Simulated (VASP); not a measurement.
# Sr2Rh (Fm-3m) in VASP: further runs

Sr2Rh is run at these levels: PBEsol; tasks: single point.

Everything below comes from runs of VASP 6.6.1. Logs are shortened: lines on timing, memory, paths and dates and some standing lists are left out, and cuts for length are marked.

**1. The cell of the first run**

Symmetry: Fm-3m, No. 225, cubic system. Conventional cell: a = 7.153 Å, b = 7.153 Å, c = 7.153 Å, α = 90.00°, β = 90.00°, γ = 90.00°. Within 4.1 Å of Sr (site symmetry -43m) lie 4 Rh at 3.10 Å and 6 Sr at 3.58 Å. Within 4.1 Å of Rh (site symmetry m-3m) lie 8 Sr at 3.10 Å.

**2. Single point, PBEsol**

File INCAR:

```
PREC = Accurate
ENCUT = 520
EDIFF = 1E-7
ISMEAR = 1
SIGMA = 0.1
LREAL = False
LASPH = True
NELM = 60
ALGO = Normal
ISIF = 2
LWAVE = False
LCHARG = False
GGA = PS
NBANDS = 24
```

File KPOINTS:

```
regular mesh
0
Gamma
  7 7 7
```

File POSCAR:

```
Sr2Rh
1.0
    0.0000000000      3.5764296995      3.5764296995
    3.5764296995      0.0000000000      3.5764296995
    3.5764296995      3.5764296995      0.0000000000
Sr Rh
2 1
Direct
    0.7500000000      0.7500000000      0.7500000000
    0.2500000000      0.2500000000      0.2500000000
    0.0000000000      0.0000000000      0.0000000000
```

Potentials or basis: VASP PAW PBE potentials, release 64 (Sr_sv, Rh_pv).

Started as:

```
cat potpaw_PBE.64/Sr_sv/POTCAR potpaw_PBE.64/Rh_pv/POTCAR > POTCAR
mpirun -np 1 vasp_std > vasp.out
```

OUTCAR:

```text
PREC = Accurate
   ENCUT = 520
   EDIFF = 1E-7
   ISMEAR = 1
   LREAL = False
   LASPH = True
   NELM = 60
   ISIF = 2
   GGA = PS

 ion  position               nearest neighbor table
   1  0.750  0.750  0.750-   3 3.10   3 3.10   3 3.10   3 3.10   2 3.58   2 3.58   2 3.58   2 3.58
                             2 3.58   2 3.58
   2  0.250  0.250  0.250-   3 3.10   3 3.10   3 3.10   3 3.10   1 3.58   1 3.58   1 3.58   1 3.58
                             1 3.58   1 3.58
   3  0.000  0.000  0.000-   1 3.10   1 3.10   1 3.10   1 3.10   2 3.10   2 3.10   2 3.10   2 3.10

  LATTYP: Found a face centered cubic cell.
 ALAT       =     7.1528593990

  Lattice vectors:

 A1 = (   0.0000000000,   3.5764296995,   3.5764296995)
 A2 = (   3.5764296995,   0.0000000000,   3.5764296995)
 A3 = (   3.5764296995,   3.5764296995,   0.0000000000)

Analysis of symmetry for initial positions (statically):
=====================================================================
 Subroutine PRICEL returns:
 Original cell was already a primitive cell.

 Routine SETGRP: Setting up the symmetry group for a
 face centered cubic supercell.

 Subroutine GETGRP returns: Found 48 space group operations
 (whereof 48 operations were pure point group operations)
 out of a pool of 48 trial point group operations.

The static configuration has the point symmetry O_h .

Analysis of symmetry for dynamics (positions and initial velocities):
=====================================================================
 Subroutine PRICEL returns:
 Original cell was already a primitive cell.

 Routine SETGRP: Setting up the symmetry group for a
 face centered cubic supercell.

 Subroutine GETGRP returns: Found 48 space group operations
 (whereof 48 operations were pure point group operations)
 out of a pool of 48 trial point group operations.

The dynamic configuration has the point symmetry O_h .

 Subroutine INISYM returns: Found 48 space group operations
 (whereof 48 operations are pure point group operations),
 and found     1 'primitive' translations

----------------------------------------------------------------------------------------

                                     Primitive cell

  volume of cell :      91.4911

  direct lattice vectors                    reciprocal lattice vectors
     0.000000000  3.576429699  3.576429699    -0.139804230  0.139804230  0.139804230
     3.576429699  0.000000000  3.576429699     0.139804230 -0.139804230  0.139804230
     3.576429699  3.576429699  0.000000000     0.139804230  0.139804230 -0.139804230

  length of vectors
     5.057835386  5.057835386  5.057835386     0.242148029  0.242148029  0.242148029

  position of ions in fractional coordinates (direct lattice)
     0.750000000  0.750000000  0.750000000
     0.250000000  0.250000000  0.250000000
     0.000000000  0.000000000  0.000000000

  ion indices of the primitive-cell ions
   primitive index   ion index
                 1           1
                 2           2
                 3           3

----------------------------------------------------------------------------------------

 KPOINTS: regular mesh

Automatic generation of k-mesh.
 Grid dimensions read from file:
 generate k-points for:    7    7    7

 Generating k-lattice:

  Cartesian coordinates                     Fractional coordinates (reciprocal lattice)
    -0.019972033  0.019972033  0.019972033     0.142857143  0.000000000  0.000000000
     0.019972033 -0.019972033  0.019972033     0.000000000  0.142857143  0.000000000
     0.019972033  0.019972033 -0.019972033     0.000000000  0.000000000  0.142857143

  Length of vectors
     0.034592576  0.034592576  0.034592576

  Shift w.r.t. Gamma in fractional coordinates (k-lattice)
     0.000000000  0.000000000  0.000000000

 Subroutine IBZKPT returns following result:
 ===========================================

 Found     20 irreducible k-points:

 Following reciprocal coordinates:
            Coordinates               Weight
  0.000000  0.000000  0.000000      1.000000
  0.142857  0.000000  0.000000      8.000000
  0.285714  0.000000  0.000000      8.000000
  0.428571  0.000000  0.000000      8.000000
  0.142857  0.142857  0.000000      6.000000
  0.285714  0.142857  0.000000     24.000000
[... 12 lines left out ...]
 -0.428571  0.428571  0.142857     24.000000
 -0.285714  0.428571  0.142857     24.000000
   k-points           NKPTS =     20   k-points in BZ     NKDIM =     20   number of bands    NBANDS=     24
   number of dos      NEDOS =    301   number of ions     NIONS =      3
   total plane-waves  NPLWV =  64000
   dimension x,y,z NGX =    40 NGY =   40 NGZ =   40
   dimension x,y,z NGXF=    80 NGYF=   80 NGZF=   80
   ions per type =               2   1
   NGX,Y,Z   is equivalent  to a cutoff of  13.15, 13.15, 13.15 a.u.
   NGXF,Y,Z  is equivalent  to a cutoff of  26.30, 26.30, 26.30 a.u.
 SYSTEM =  unknown system
   PREC   = accura    normal or accurate (medium, high low for compatibility)
   ISTART =      0    job   : 0-new  1-cont  2-samecut
   ICHARG =      2    charge: 1-file 2-atom 10-const
   ISPIN  =      1    spin polarized calculation?
   LNONCOLLINEAR =      F non collinear calculations
   LSORBIT =      F    spin-orbit coupling
   LASPH  =      T    aspherical Exc in radial PAW
   ENCUT  =  520.0 eV  38.22 Ry    6.18 a.u.   9.40  9.40  9.40*2*pi/ulx,y,z
   NELM   =     60;   NELMIN=  2; NELMDL= -5     # of ELM steps
   EDIFF  = 0.1E-06   stopping-criterion for ELM
   LREAL  =      F    real-space projection
   EDIFFG = 0.1E-05   stopping-criterion for IOM
   NSW    =      0    number of steps for IOM
   IBRION =     -1    ionic relax: 0-MD 1-quasi-New 2-CG
   NFREE  =      0    steps in history (QN), initial steepest desc. (CG)
   ISIF   =      2    stress and relaxation
   ISYM   =      2    0-nonsym 1-usesym 2-fastsym
   POTIM  = 0.5000    time-step for ionic-motion
   TEBEG  =    0.0;   TEEND  =   0.0 temperature during run
   PSTRESS=    0.0 pullay stress
   NELECT =      35.0000    total number of electrons
   NUPDOWN=      -1.0000    fix difference up-down
   EMIN   =  10.00;   EMAX   =-10.00  energy-range for DOS
   EFERMI =   0.00;   METHOD = LEGACY
   ISMEAR =     1;   SIGMA  =   0.10  broadening in eV -4-tet -1-fermi 0-gaus
   EFERMI_NEDOS =   21; number of points for ismear=-14 and -15
   IALGO  =     38    algorithm
   IMIX   =      4    mixing-type and parameters
     AMIX     =   0.40;   BMIX     =  1.00
     AMIX_MAG =   1.60;   BMIX_MAG =  1.00
  volume/ion in A,a.u.               =      30.50       205.80
  Fermi-wavevector in a.u.,A,eV,Ry     =   1.188423  2.245794 19.216187  1.412350
  Thomas-Fermi vector in A             =   2.324553
   LORBIT       =      0    0 simple, 1 ext, 2 COOP (PROOUT), +10 PAW based schemes
   GGA     = PS    functional components
   LHFCALC =     F    Hartree Fock is set to
   AEXX    =    0.0000 exact exchange contribution
   IVDW    =     0    specifies the selected vdW correction
   LEPSILON=     F    determine dielectric tensor
   LRPA    =     F    only Hartree local field effects (RPA)
 non-spin polarized calculation
 Methfessel and Paxton  Order N= 1 SIGMA  =   0.10
  energy-cutoff  :      520.00
  volume of cell :       91.49
 maximum number of plane-waves:      2487
 NGX is ok and might be reduce to    40
   NGX = 19   NGY = 19   NGZ = 19

 number of electron      35.0000001 magnetization

 Free energy of the ion-electron system (eV)
  ---------------------------------------------------
  ext. energy  EPLUGINS =         0.00000000
  ---------------------------------------------------
  free energy    TOTEN  =       -11.96009646 eV

  energy without entropy =      -11.95396528  energy(sigma->0) =      -11.95805273

 E-fermi :   3.3425     XC(G=0):  -9.3771

 val. band max:        3.3377163441   @ k =  -0.2857   0.1429   0.0000
 cond. band min:       3.3454979577   @ k =  -0.4286   0.2857   0.0000
 fundamental gap:      0.0077816136
 Fermi energy:         3.3424543232

 k-point     1 :       0.0000    0.0000    0.0000
  band No.  band energies     occupation
      1     -41.6293      2.00000
      2     -41.6293      2.00000
      3     -41.6293      2.00000
      4     -31.8009      2.00000
      5     -31.6603      2.00000
      6     -14.0606      2.00000
[... 16 lines left out ...]
     23       8.3663      0.00000
     24      10.3581      0.00000

 k-point     2 :       0.1429    0.0000    0.0000
  band No.  band energies     occupation
      1     -41.6294      2.00000
      2     -41.6293      2.00000
      3     -41.6293      2.00000
      4     -31.7935      2.00000
      5     -31.6672      2.00000
      6     -14.0423      2.00000
[... 16 lines left out ...]
     23       8.9648      0.00000
     24       9.3876      0.00000

 k-point     3 :       0.2857    0.0000    0.0000
  band No.  band energies     occupation
      1     -41.6296      2.00000
      2     -41.6293      2.00000
      3     -41.6293      2.00000
      4     -31.7731      2.00000
      5     -31.6862      2.00000
      6     -13.9931      2.00000
[... 16 lines left out ...]
     23       7.9277      0.00000
     24       8.7058      0.00000

 k-point     4 :       0.4286    0.0000    0.0000
  band No.  band energies     occupation
      1     -41.6298      2.00000
      2     -41.6293      2.00000
      3     -41.6293      2.00000
      4     -31.7445      2.00000
      5     -31.7136      2.00000
      6     -13.9235      2.00000
[... 16 lines left out ...]
     23       7.0145      0.00000
     24       7.6880      0.00000

 k-point     5 :       0.1429    0.1429    0.0000
  band No.  band energies     occupation
      1     -41.6294      2.00000
      2     -41.6293      2.00000
      3     -41.6293      2.00000
      4     -31.7914      2.00000
      5     -31.6690      2.00000
      6     -14.0726      2.00000
[... 343 lines left out ...]
 k-point    18 :      -0.4286    0.2857    0.1429
  band No.  band energies     occupation
      1     -41.6298      2.00000
      2     -41.6295      2.00000
      3     -41.6294      2.00000
      4     -31.7400      2.00000
      5     -31.7171      2.00000
      6     -14.1268      2.00000
[... 16 lines left out ...]
     23       6.9099      0.00000
     24       7.3702      0.00000

 k-point    19 :      -0.4286    0.4286    0.1429
  band No.  band energies     occupation
      1     -41.6298      2.00000
      2     -41.6295      2.00000
      3     -41.6294      2.00000
      4     -31.7444      2.00000
      5     -31.7122      2.00000
      6     -14.1881      2.00000
[... 16 lines left out ...]
     23       6.8891      0.00000
     24       7.6035      0.00000

 k-point    20 :      -0.2857    0.4286    0.1429
  band No.  band energies     occupation
      1     -41.6297      2.00000
      2     -41.6296      2.00000
      3     -41.6294      2.00000
      4     -31.7309      2.00000
      5     -31.7256      2.00000
      6     -14.1900      2.00000
[... 16 lines left out ...]
     23       6.6471      0.00000
     24       7.5183      0.00000

------------------------ aborting loop because EDIFF is reached ----------------------------------------

  FORCE on cell =-STRESS in cart. coord.  units (eV):
  Direction    XX          YY          ZZ          XY          YZ          ZX
  --------------------------------------------------------------------------------------
  -------------------------------------------------------------------------------------
  Total        0.4535741      0.4535741      0.4535741      0.0000000     -0.0000000     -0.0000000
  in kB        7.9429120      7.9429120      7.9429120      0.0000000     -0.0000000     -0.0000000
  external PRESSURE =       7.9429120 kB  Pullay stress =       0.0000000 kB

 VOLUME and BASIS-vectors are now :
 -----------------------------------------------------------------------------
  energy-cutoff  :      520.00
  volume of cell :       91.49
      direct lattice vectors                 reciprocal lattice vectors
     0.000000000  3.576429699  3.576429699    -0.139804230  0.139804230  0.139804230
     3.576429699  0.000000000  3.576429699     0.139804230 -0.139804230  0.139804230
     3.576429699  3.576429699  0.000000000     0.139804230  0.139804230 -0.139804230

 POSITION                                       TOTAL-FORCE (eV/Angst)
 -----------------------------------------------------------------------------------
      5.36464      5.36464      5.36464         0.000000      0.000000      0.000000
      1.78821      1.78821      1.78821        -0.000000     -0.000000     -0.000000
      0.00000      0.00000      0.00000         0.000000     -0.000000      0.000000
 -----------------------------------------------------------------------------------
    total drift:                               -0.000000      0.000000      0.000000

  FREE ENERGIE OF THE ION-ELECTRON SYSTEM (eV)
  ---------------------------------------------------
  free  energy   TOTEN  =       -11.9600964625 eV

  energy  without entropy=      -11.9539652765  energy(sigma->0) =      -11.95805273
```

Wall time 94 s (1 thread of Intel Xeon 8259CL, shared host); peak memory 0.26 GiB.

Results:

```
Free energy            : -11.9601 eV
Pressure               : 0.8 GPa
Band gap on the k mesh : zero (an odd number of electrons rules out a gap without spin polarisation)
```

Caveat: the PAW data sets were made with another functional, which shifts forces and pressure a little.

(Continued in part 2 of 2.)
